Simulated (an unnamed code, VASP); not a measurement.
# Ti9Al44O84 (glassy 29TiO2-71Al2O3 (mol %)) in two plane-wave programs

Wanted: the spread between two codes on one cell, functional and k mesh. Of the first pair: The structure shown is the start of the unnamed-code relaxation below; VASP solves that cell, so the two are compared at the walk's first step.

Main program and level: unnamed code; plane waves, with VASP 6.6.1 beside it; LDA.

## 1. The structure

The cell holds 137 atoms: 9 Ti, 44 Al and 84 O. Its edges and angles: a = 11.471 Å, b = 11.324 Å, c = 11.799 Å, α = 90.1°, β = 89.2°, γ = 88.9°. As first built, before any earlier steps moved the atoms or strained the cell (in the runner's words): 137 atoms (9 Ti, 44 Al, 84 O) placed at random at 3.12 g/cm^3, melted at 4000 K for 10 ps at fixed volume with the Morse and Coulomb pair potential with partial charges (Pedone, Malavasi, Menziani, Cormack and Segre, J. Phys. Chem. B 110, 11780 (2006)). Quenched from 4000 K to 300 K at 300 K/ps and fixed volume, held 10 ps at zero pressure.

## 2. The unnamed code: relaxation, LDA

The unnamed code runs on its default PAW (the set named soft_2) files.

The two programs are compared at the cell with which this relaxation starts, whose forces are those of its first step.

Input file input.yaml:

```yaml
crystal:
  lattice:
    - [11.47038, 0.10995, 0.08454]
    - [0.10995, 11.32392, -0.00619]
    - [0.08454, -0.00619, 11.79827]
  atoms:
    - { symbol: Ti, position: [0.4492, 0.79047, 0.40679] }
    - { symbol: Ti, position: [0.33634, 0.5177, 0.8287] }
    - { symbol: Ti, position: [0.14561, 0.75921, 0.4398] }
    - { symbol: Ti, position: [0.79391, 0.42122, 0.55789] }
    - { symbol: Ti, position: [0.26045, 0.35124, 0.06346] }
    - { symbol: Ti, position: [0.82403, 0.72254, 0.51913] }
    - { symbol: Ti, position: [0.34419, 0.11076, 0.17314] }
    - { symbol: Ti, position: [0.45779, 0.50621, 0.33753] }
    - { symbol: Ti, position: [0.00797, 0.94897, 0.21361] }
    - { symbol: Al, position: [0.42059, 0.61295, 0.05536] }
    - { symbol: Al, position: [0.986, 0.17401, 0.61983] }
    - { symbol: Al, position: [0.81197, 0.58154, 0.19956] }
    - { symbol: Al, position: [0.92585, 0.52598, 0.78143] }
    - { symbol: Al, position: [0.73662, 0.05888, 0.16295] }
    - { symbol: Al, position: [0.729, 0.73937, 0.78957] }
    - { symbol: Al, position: [0.14524, 0.73644, 0.92699] }
    - { symbol: Al, position: [0.60702, 0.46984, 0.12981] }
    - { symbol: Al, position: [0.73893, 0.50886, 0.93665] }
    - { symbol: Al, position: [0.20632, 0.572, 0.22127] }
    - { symbol: Al, position: [0.74917, 0.96113, 0.93712] }
    - { symbol: Al, position: [0.65734, 0.75018, 0.0492] }
    - { symbol: Al, position: [0.61193, 0.13526, 0.60842] }
    - { symbol: Al, position: [0.50905, 0.96061, 0.0528] }
    - { symbol: Al, position: [0.65013, 0.98164, 0.42273] }
    - { symbol: Al, position: [0.44262, 0.78623, 0.89001] }
    - { symbol: Al, position: [0.35336, 0.74661, 0.64494] }
    - { symbol: Al, position: [0.24613, 0.92737, 0.82494] }
    - { symbol: Al, position: [0.51658, 0.29966, 0.46691] }
    - { symbol: Al, position: [0.00155, 0.52566, 0.05609] }
    - { symbol: Al, position: [0.1513, 0.04839, 0.39733] }
[... 101 atom lines left out ...]
    - { symbol: O, position: [0.42052, 0.63436, 0.90382] }
    - { symbol: O, position: [0.00343, 0.6151, 0.69561] }
    - { symbol: O, position: [0.14758, 0.36318, 0.50784] }
    - { symbol: O, position: [0.57644, 0.77133, 0.77653] }
    - { symbol: O, position: [0.31755, 0.07181, 0.85206] }
    - { symbol: O, position: [0.36947, 0.29355, 0.16341] }
kpoints:
  mp_grid: { grid: [1, 1, 1] }
hamiltonian:
  xc: lda
scf:
  occupations: { method: fixed }
output:
  forces: true
  eigenvalues: true
  stress: true
relax:
  f_tol: 0.05
  max_steps: 70
```

Command:

```
$ dft run input.yaml --threads 4 --pin off --max-ram 8192MiB --backend cpu --events-out ev --progress --plain --runs-dir out
```

Numbers of over 12 decimals in the logs are rounded to 6 here.

The log of the run:

```text
Warning: output.stress: scf.convergence.dr2_threshold = 1e-7 eV (the SCF's general default) is looser than the 1.08e-8 eV advised for a printed stress (1e-10 eV for each atom of the cell: 137, of which 108 are counted). What an SCF threshold leaves in a stress goes as its square root, and in the free energy as the threshold itself, and one threshold admits the most on a small cell: [figures from the program's tests c [...]
Engine: dft, aarch64-unknown-linux-gnu
Pseudopotentials: kind: paw
Pseudopotential: Ti, paw, valence charge 12, recommended cutoff 420 eV (normal), Ti.paw
Pseudopotential: Al, paw, valence charge 3, recommended cutoff 420 eV (normal), Al.paw
Pseudopotential: O, paw, valence charge 6, recommended cutoff 420 eV (normal), O.paw
Functional definition: SPW92
  exchange = slater_x
  correlation = pw_c
Crystal: 137 atoms, lattice volume = 1532.249 Å³
Basis set: ecut = 420 eV, 29951 PW (Γ)
Bands: 509, of which v1, the nominal top of the filled ones, is band 372 counted from 1 (371 counted from 0)
Symmetry: 1 space group operations
Space group: P1 (ITA 1), of the structure as read, at distance tolerance 1.2e-4 Å
k-points: 1
Non-local potential: Ti, projectors of the file, l = 0: 3, l = 1: 2, l = 2: 3, l = 3: 1
Non-local potential: Al, projectors of the file, l = 0: 2, l = 1: 2, l = 2: 1
Non-local potential: O, projectors of the file, l = 0: 2, l = 1: 2, l = 2: 1
PAW form: soft (Blöchl's): semilocal exchange-correlation on the pseudo side does not see the compensation charge
PAW frozen core: Ti, regenerated for the run's functional, and the local potential with it (the file was generated under x = pbe(κ = 0.804, μ = 0.219515), c = pbe(β = 0.066725))
PAW frozen core: Al, regenerated for the run's functional, and the local potential with it (the file was generated under x = pbe(κ = 0.804, μ = 0.219515), c = pbe(β = 0.066725))
PAW frozen core: O, regenerated for the run's functional, and the local potential with it (the file was generated under x = pbe(κ = 0.804, μ = 0.219515), c = pbe(β = 0.066725))
PAW one-centre angular grid: Ti, 590 points (default); XC on 64 Gauss nodes
PAW one-centre angular grid: Al, 110 points (default); XC on 64 Gauss nodes
PAW one-centre angular grid: O, 110 points (default); XC on 64 Gauss nodes
Initial density: superposition of atomic densities (neutral atoms: chi_scale 0, normalization atom), corrected by the library's trained network
Initial wavefunctions: pseudopotential atomic-orbital guess
Functional: x = slater, c = lda
SCF iter   1: F=—  HF=-91453.189215 eV  |F-HF|=—  |Δ(HF+E_count)|=         —  Δρ=1.62e-2  dr2=3.88e0  ethr=1.77e-3  ⟨swp⟩=5.0  Hψ=1799  notcnv=0  defer=132
preconditioner: auto → Resta (q_TF=auto, 2.419 Å⁻¹)  ε∞=4.4  [insulator: Δε(μ)=2.654 eV  Ē_g=13.418 eV  n_scr=370 (ndim 8)  ℏωp=24.6 eV  f_vac=0.061  ε∞_Penn≈4.4]
SCF iter   2: F=—  HF=-91452.314239 eV  |F-HF|=—  |Δ(HF+E_count)|=   8.75e-1  Δρ=7.35e-3  dr2=7.27e-1  ethr=5.21e-4  ⟨swp⟩=2.0  Hψ=795  notcnv=0  defer=129
SCF iter   3: F=—  HF=-91452.191655 eV  |F-HF|=—  |Δ(HF+E_count)|=   1.23e-1  Δρ=2.90e-3  dr2=1.23e-1  ethr=9.77e-5  ⟨swp⟩=3.0  Hψ=758  notcnv=0  defer=135
SCF iter   4: F=—  HF=-91452.167393 eV  |F-HF|=—  |Δ(HF+E_count)|=   2.43e-2  Δρ=1.29e-3  dr2=2.51e-2  ethr=1.66e-5  ⟨swp⟩=2.0  Hψ=647  notcnv=0  defer=135
SCF iter   5: F=—  HF=-91452.160090 eV  |F-HF|=—  |Δ(HF+E_count)|=   7.30e-3  Δρ=5.33e-4  dr2=5.27e-3  ethr=3.37e-6  ⟨swp⟩=2.0  Hψ=767  notcnv=0  defer=135
SCF iter   6: F=—  HF=-91452.159144 eV  |F-HF|=—  |Δ(HF+E_count)|=   9.46e-4  Δρ=1.75e-4  dr2=6.17e-4  ethr=7.09e-7  ⟨swp⟩=2.0  Hψ=745  notcnv=0  defer=135
SCF iter   7: F=—  HF=-91452.159079 eV  |F-HF|=—  |Δ(HF+E_count)|=   6.55e-5  Δρ=8.94e-5  dr2=1.56e-4  ethr=8.29e-8  ⟨swp⟩=2.0  Hψ=728  notcnv=0  defer=135
SCF iter   8: F=-91452.159035 eV  HF=-91452.159068 eV  |F-HF|=3.29e-5  |Δ(HF+E_count)|=   1.05e-5  Δρ=5.04e-5  dr2=4.64e-5  ethr=8.40e-9  ⟨swp⟩=16.0  Hψ=3190  notcnv=0
[...]
- { symbol: Al, position: [0.409382, 0.155968, 0.760844] }
    - { symbol: Al, position: [0.245446, 0.340576, 0.385917] }
    - { symbol: Al, position: [0.548329, 0.929540, 0.767431] }
    - { symbol: Al, position: [0.202432, 0.148268, 0.933234] }
    - { symbol: Al, position: [0.154345, 0.600852, 0.692011] }
    - { symbol: Al, position: [0.745924, 0.321138, 0.304537] }
    - { symbol: Al, position: [0.529391, 0.246528, 0.196858] }
    - { symbol: Al, position: [0.010864, 0.223926, 0.228733] }
    - { symbol: Al, position: [0.038593, 0.318793, 0.857872] }
    - { symbol: Al, position: [0.193098, 0.328537, 0.645981] }
    - { symbol: Al, position: [0.588112, 0.329382, 0.748986] }
    - { symbol: Al, position: [0.778978, 0.810776, 0.296859] }
    - { symbol: Al, position: [0.591935, 0.211341, 0.976019] }
    - { symbol: Al, position: [0.795223, 0.967378, 0.672827] }
    - { symbol: Al, position: [0.969634, 0.597460, 0.358733] }
    - { symbol: Al, position: [0.412219, 0.091006, 0.406367] }
    - { symbol: Al, position: [0.018322, 0.984561, 0.807167] }
    - { symbol: Al, position: [0.265690, 0.838014, 0.110030] }
    - { symbol: Al, position: [0.503524, 0.500182, 0.633612] }
    - { symbol: Al, position: [0.00154775, 0.336048, 0.427229] }
    - { symbol: Al, position: [0.932026, 0.121887, 0.989578] }
    - { symbol: Al, position: [0.225421, 0.081345, 0.609746] }
    - { symbol: Al, position: [0.801358, 0.291301, 0.796738] }
    - { symbol: O, position: [0.516667, 0.265914, 0.622457] }
    - { symbol: O, position: [0.721790, 0.969455, 0.285962] }
    - { symbol: O, position: [0.103389, 0.126517, 0.525485] }
    - { symbol: O, position: [0.785230, 0.601833, 0.819821] }
    - { symbol: O, position: [0.291615, 0.207257, 0.672379] }
    - { symbol: O, position: [0.159094, 0.999412, 0.713959] }
    - { symbol: O, position: [0.734332, 0.724784, 0.174707] }
    - { symbol: O, position: [0.897161, 0.288317, 0.310805] }
    - { symbol: O, position: [0.536901, 0.357894, 0.310687] }
    - { symbol: O, position: [0.294930, 0.771241, 0.381547] }
    - { symbol: O, position: [0.212687, 0.706427, 0.592895] }
    - { symbol: O, position: [0.371318, 0.947781, 0.131424] }
    - { symbol: O, position: [0.458755, 0.788652, 0.554071] }
    - { symbol: O, position: [0.497943, 0.048274, 0.686441] }
    - { symbol: O, position: [0.295949, 0.479794, 0.320487] }
    - { symbol: O, position: [0.699559, 0.344521, 0.452506] }
    - { symbol: O, position: [0.741778, 0.802651, 0.929154] }
    - { symbol: O, position: [0.098423, 0.853832, 0.843996] }
    - { symbol: O, position: [0.824365, 0.657404, 0.345796] }
    - { symbol: O, position: [0.930749, 0.473116, 0.446843] }
    - { symbol: O, position: [0.471201, 0.459007, 0.493001] }
    - { symbol: O, position: [0.962092, 0.547863, 0.210296] }
    - { symbol: O, position: [0.501624, 0.119872, 0.065435] }
    - { symbol: O, position: [0.108657, 0.900418, 0.425767] }
[...]
- { symbol: O, position: [0.262114, 0.082663, 0.300941] }
    - { symbol: O, position: [0.074331, 0.079713, 0.914420] }
    - { symbol: O, position: [0.415459, 0.633351, 0.921126] }
    - { symbol: O, position: [0.00810189, 0.609106, 0.693871] }
    - { symbol: O, position: [0.151860, 0.364477, 0.507325] }
    - { symbol: O, position: [0.572457, 0.772385, 0.779941] }
    - { symbol: O, position: [0.311281, 0.072345, 0.855965] }
    - { symbol: O, position: [0.366858, 0.292642, 0.164082] }
```

Run time: 6.5 min. Hardware: 4 threads of Arm Neoverse V2, shared host; peak memory 2.2 GiB.

## 3. VASP: single point, LDA, start cell, pair 1

The same cell, functional (in two slightly different forms) and mesh now go to VASP, with its own data sets.

Lines of VASP's logs that name or quote its potential files are left out.

Input file INCAR:

```
SYSTEM = Ti9Al44O84
PREC = Accurate
ENCUT = 520
EDIFF = 1E-06
NELM = 120
ISMEAR = 0
SIGMA = 0.01
LREAL = Auto
ALGO = Normal
GGA = PW92
NBANDS = 467
LASPH = .TRUE.
LORBIT = 11
LWAVE = .FALSE.
LCHARG = .FALSE.
ISIF = 2
GGA_COMPAT = .FALSE.
EFERMI = MIDGAP
```

Input file POSCAR:

```
Ti9Al44O84
1.0
   11.4703800000      0.1099500000      0.0845400000
    0.1099500000     11.3239200000     -0.0061900000
    0.0845400000     -0.0061900000     11.7982700000
Ti Al O
9 44 84
Direct
    0.4492002628      0.7904708317      0.4067899467
    0.3363376538      0.5176961115      0.8287037467
    0.1456136851      0.7592081313      0.4398008621
    0.7939077134      0.4212201395      0.5578860625
    0.2604460849      0.3512438087      0.0634632100
    0.8240328062      0.7225422816      0.5191277029
    0.3441895141      0.1107591822      0.1731429962
    0.4577884909      0.5062076954      0.3375267719
    0.0079685676      0.9489687394      0.2136076267
    0.4205899106      0.6129501807      0.0553587510
    0.9859976439      0.1740056717      0.6198299288
    0.8119686068      0.5815441406      0.1995594212
    0.9258461203      0.5259786586      0.7814268343
    0.7366234568      0.0588768635      0.1629467965
    0.7290043085      0.7393670573      0.7895688654
    0.1452402499      0.7364383450      0.9269901386
    0.6070214727      0.4698427303      0.1298063810
    0.7389263988      0.5088567318      0.9366526606
    0.2063229334      0.5720001953      0.2212695709
    0.7491730687      0.9611273485      0.9371216532
    0.6573416777      0.7501757191      0.0491997490
    0.6119319694      0.1352609521      0.6084200935
    0.5090518036      0.9606087438      0.0527968023
    0.6501293458      0.9816419574      0.4227326912
    0.4426193745      0.7862333137      0.8900074115
    0.3533612066      0.7466089569      0.6449376352
    0.2461292179      0.9273683013      0.8249372701
    0.5165810093      0.2996570151      0.4669060056
    0.0015484838      0.5256639856      0.0560864391
    0.1513018420      0.0483864100      0.3973301555
[... 101 atom lines left out ...]
    0.4205216635      0.6343614464      0.9038168982
    0.0034316967      0.6150987046      0.6956119283
    0.1475831958      0.3631796036      0.5078432176
    0.5764363274      0.7713342697      0.7765327147
    0.3175458608      0.0718090613      0.8520570534
    0.3694742268      0.2935456830      0.1634122373
```

Input file KPOINTS:

```
Automatic mesh
0
Gamma
1 1 1
0 0 0
```

PAW data sets: Ti_sv, Al and O (LDA family, release 64).

Command:

```
$ export OMP_NUM_THREADS=3
$ mpirun -np 1 vasp_gam
```

The log of the run:

```text
[banner, memory and clock lines left out]
running    1 mpi-ranks, on    1 nodes
[...]
Offloading initialized ...    1 GPUs detected
[...]
|                                                                             |
|               ----> ADVICE to this user running VASP <----                  |
|                                                                             |
|     You enforced a specific xc type in the INCAR file but a different       |
|     [... a line on the potential file left out ...]
|     I HOPE YOU KNOW WHAT YOU ARE DOING!                                     |
|                                                                             |

 LDA part: xc-table for (Slater(with rela. corr.)+PW92), standard interpolation
 POSCAR, INCAR and KPOINTS ok, starting setup
[...]
entering main loop
       N       E                     dE             d eps       ncg     rms          rms(c)
DAV:   1     0.883541300017E+04    0.88354E+04   -0.42618E+05   942   0.168E+03
DAV:   2    -0.730628936947E+01   -0.88427E+04   -0.83290E+04  1070   0.450E+02
DAV:   3    -0.126140112078E+04   -0.12541E+04   -0.12350E+04  1073   0.182E+02
DAV:   4    -0.133914343752E+04   -0.77742E+02   -0.77464E+02  1340   0.458E+01
[...]
DAV:  18    -0.114599495590E+04    0.38657E-05   -0.30391E-05  1356   0.155E-02    0.123E-02
DAV:  19    -0.114599495447E+04    0.14334E-05   -0.14903E-05  1340   0.105E-02    0.713E-03
DAV:  20    -0.114599495361E+04    0.85832E-06   -0.32295E-06   820   0.546E-03
   1 F= -.11459950E+04 E0= -.11459950E+04  d E =0.000000E+00
```

From OUTCAR (step 3):

```text
  Total      -46.3020734    -45.5910117    -46.0714203      0.3208820      0.7524273      0.0919884
  in kB      -48.4151866    -47.6716738    -48.1740071      0.3355263      0.7867663      0.0961865
  external PRESSURE =     -48.0869558 kB  Pullay stress =       0.0000000 kB

 POSITION                                       TOTAL-FORCE (eV/Angst)
[...]
10.74430      5.46820      5.39480         0.029241     -0.091440     -0.077023
      5.43720      5.21430      5.86420         0.107239     -0.046825     -0.069092
     11.12230      6.27650      2.59420        -0.173300      0.113283     -0.011529
      5.83070      1.43160      0.80740         0.076623     -0.030826      0.021728
      1.29860     10.22100      4.60630         0.154154     -0.076827      0.069954
     10.68410      9.54130      3.13120        -0.037598      0.235746     -0.037651
      8.24970      0.31630      6.67110        -0.123525      0.014327      0.084709
      8.93880      6.73060      6.69420         0.163123      0.024809     -0.097097
     10.25510      0.55070      1.58960        -0.031488      0.019413     -0.003752
      8.18230     11.14380      9.38580         0.024009     -0.140271     -0.029147
      8.04060      4.24810     10.38990         0.109818      0.000262     -0.121533
      2.64540      5.30170      8.36860        -0.023751      0.034738      0.003873
      5.89710     10.70650      4.57410         0.025654     -0.070465      0.139740
      7.23770      6.61390      0.25950         0.151149     -0.117551      0.092807
[...]
-----------------------------------------------------------------------------------
    total drift:                                0.026722      0.035166      0.061151

  FREE ENERGIE OF THE ION-ELECTRON SYSTEM (eV)
  ---------------------------------------------------
  free  energy   TOTEN  =     -1145.9949536068 eV

  energy  without entropy=    -1145.9949536068  energy(sigma->0) =    -1145.99495361

[... 3 further parts left out ...]
[key lines of the parts left out:]
E-fermi :   4.7096
```

The run ends at a pressure of -4.81 GPa, with forces up to 0.33 eV/Å.

## 4. Comparison

Known differences besides the potentials themselves: the two LDA forms differ slightly; fixed occupations in the unnamed code, narrow Gaussian smearing in VASP; the cutoff is 420 eV in the unnamed code and 520 eV in VASP (PREC = Accurate, projectors in real space); VASP's log shows a relativistic correction to its local exchange, the unnamed code's none. Total energies have different zeros and are not compared.

Forces on 8 of the 137 atoms, those with the largest forces and the largest differences (eV/Å; atoms numbered as in POSCAR):

```csv
atom,"unnamed code x, y, z","VASP x, y, z"
Ti1,"-0.145, -0.033, 0.312","-0.089, -0.008, 0.164"
Ti6,"-0.071, -0.239, -0.049","-0.034, -0.095, -0.041"
O66,"-0.338, -0.097, -0.305","-0.258, -0.072, -0.185"
O78,"0.031, 0.382, -0.089","-0.038, 0.236, -0.038"
O89,"-0.286, 0.133, -0.168","-0.232, 0.109, -0.113"
O105,"-0.370, -0.120, 0.043","-0.275, -0.063, 0.040"
O114,"-0.124, -0.246, 0.206","-0.115, -0.194, 0.169"
O133,"0.182, -0.271, 0.234","0.134, -0.208, 0.174"
```

The forces differ by 35 meV/Å r.m.s., which is 41.3 % of the r.m.s. force of 0.084 eV/Å (both taken over all components).

## 5. The unnamed code: relaxation, LDA

This run makes the geometry at which the two programs are then compared.

The structure compared here is the end of the unnamed-code relaxation.

This is the run of step 2 again, met here at its other cell.

(Continued in part 2 of 2.)

[Lines on the potential files, build, host, timing and source positions are cut from VASP's logs without a mark.]

[Logs are printed without paths, hosts, clocks, repeated set-up lines and the standing remarks that a program may print on its own settings, such as how far it seeks lower states.]

[Hosts, paths, dates, database ids (printed as entryN), source tags and the programs' standing remarks are cut or masked in the printed files.]

[VASP runs that did not converge can be left out without a line of their own.]
